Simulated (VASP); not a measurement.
A run of VASP 6.6.1 is set up as follows.

The input INCAR:

```
SYSTEM = Mg3Zn
  PREC = Accurate
  ENCUT = 520
  EDIFF = 1E-6
  ISMEAR = 0
  SIGMA = 0.05
  LREAL = .False.
  LASPH = .True.
  NELM = 100
  ALGO = Fast
  ISIF = 2
  LWAVE = .False.
  LCHARG = .False.
  GGA = PS
  NBANDS = 17
```

File KPOINTS:

```
regular mesh
0
Gamma
  8 8 8
  0 0 0
```

File POSCAR:

```
Mg3Zn
1.0
    4.2755173300      0.0000000000      0.0000000000
    0.0000000000      4.2755173300      0.0000000000
    0.0000000000      0.0000000000      4.2755173300
Mg Zn
3 1
Direct
    0.5000000000      0.5000000000      0.0000000000
    0.5126019838      0.0047198967      0.5161875148
    0.0000000000      0.5000000000      0.5000000000
    0.0000000000      0.0000000000      0.0000000000
```

Potentials or basis: VASP PAW PBE potentials, release 64 (Mg, Zn).

The run is started by

```sh
$ cat potpaw_PBE.64/Mg/POTCAR potpaw_PBE.64/Zn/POTCAR > POTCAR
$ mpirun -np 1 vasp_std > vasp.out
```

What does it give for the largest force?

0.292 eV/Å.

What does it give for the pressure?

0.3 GPa.

Forces on the atoms (eV/Å):
```
Mg  -0.004  0.047  0.159
Mg  -0.169 -0.100 -0.216
Mg   0.124  0.047 -0.004
Zn   0.048  0.006  0.061
```

Caveat: the PAW data sets were made with another functional, which shifts forces and pressure a little.

The PBEsol single point behind this (4 atoms in its input) took 68 s of wall time on one MPI rank of Intel Xeon 6975P-C (Granite Rapids). The host was shared with other jobs, which can slow a run.
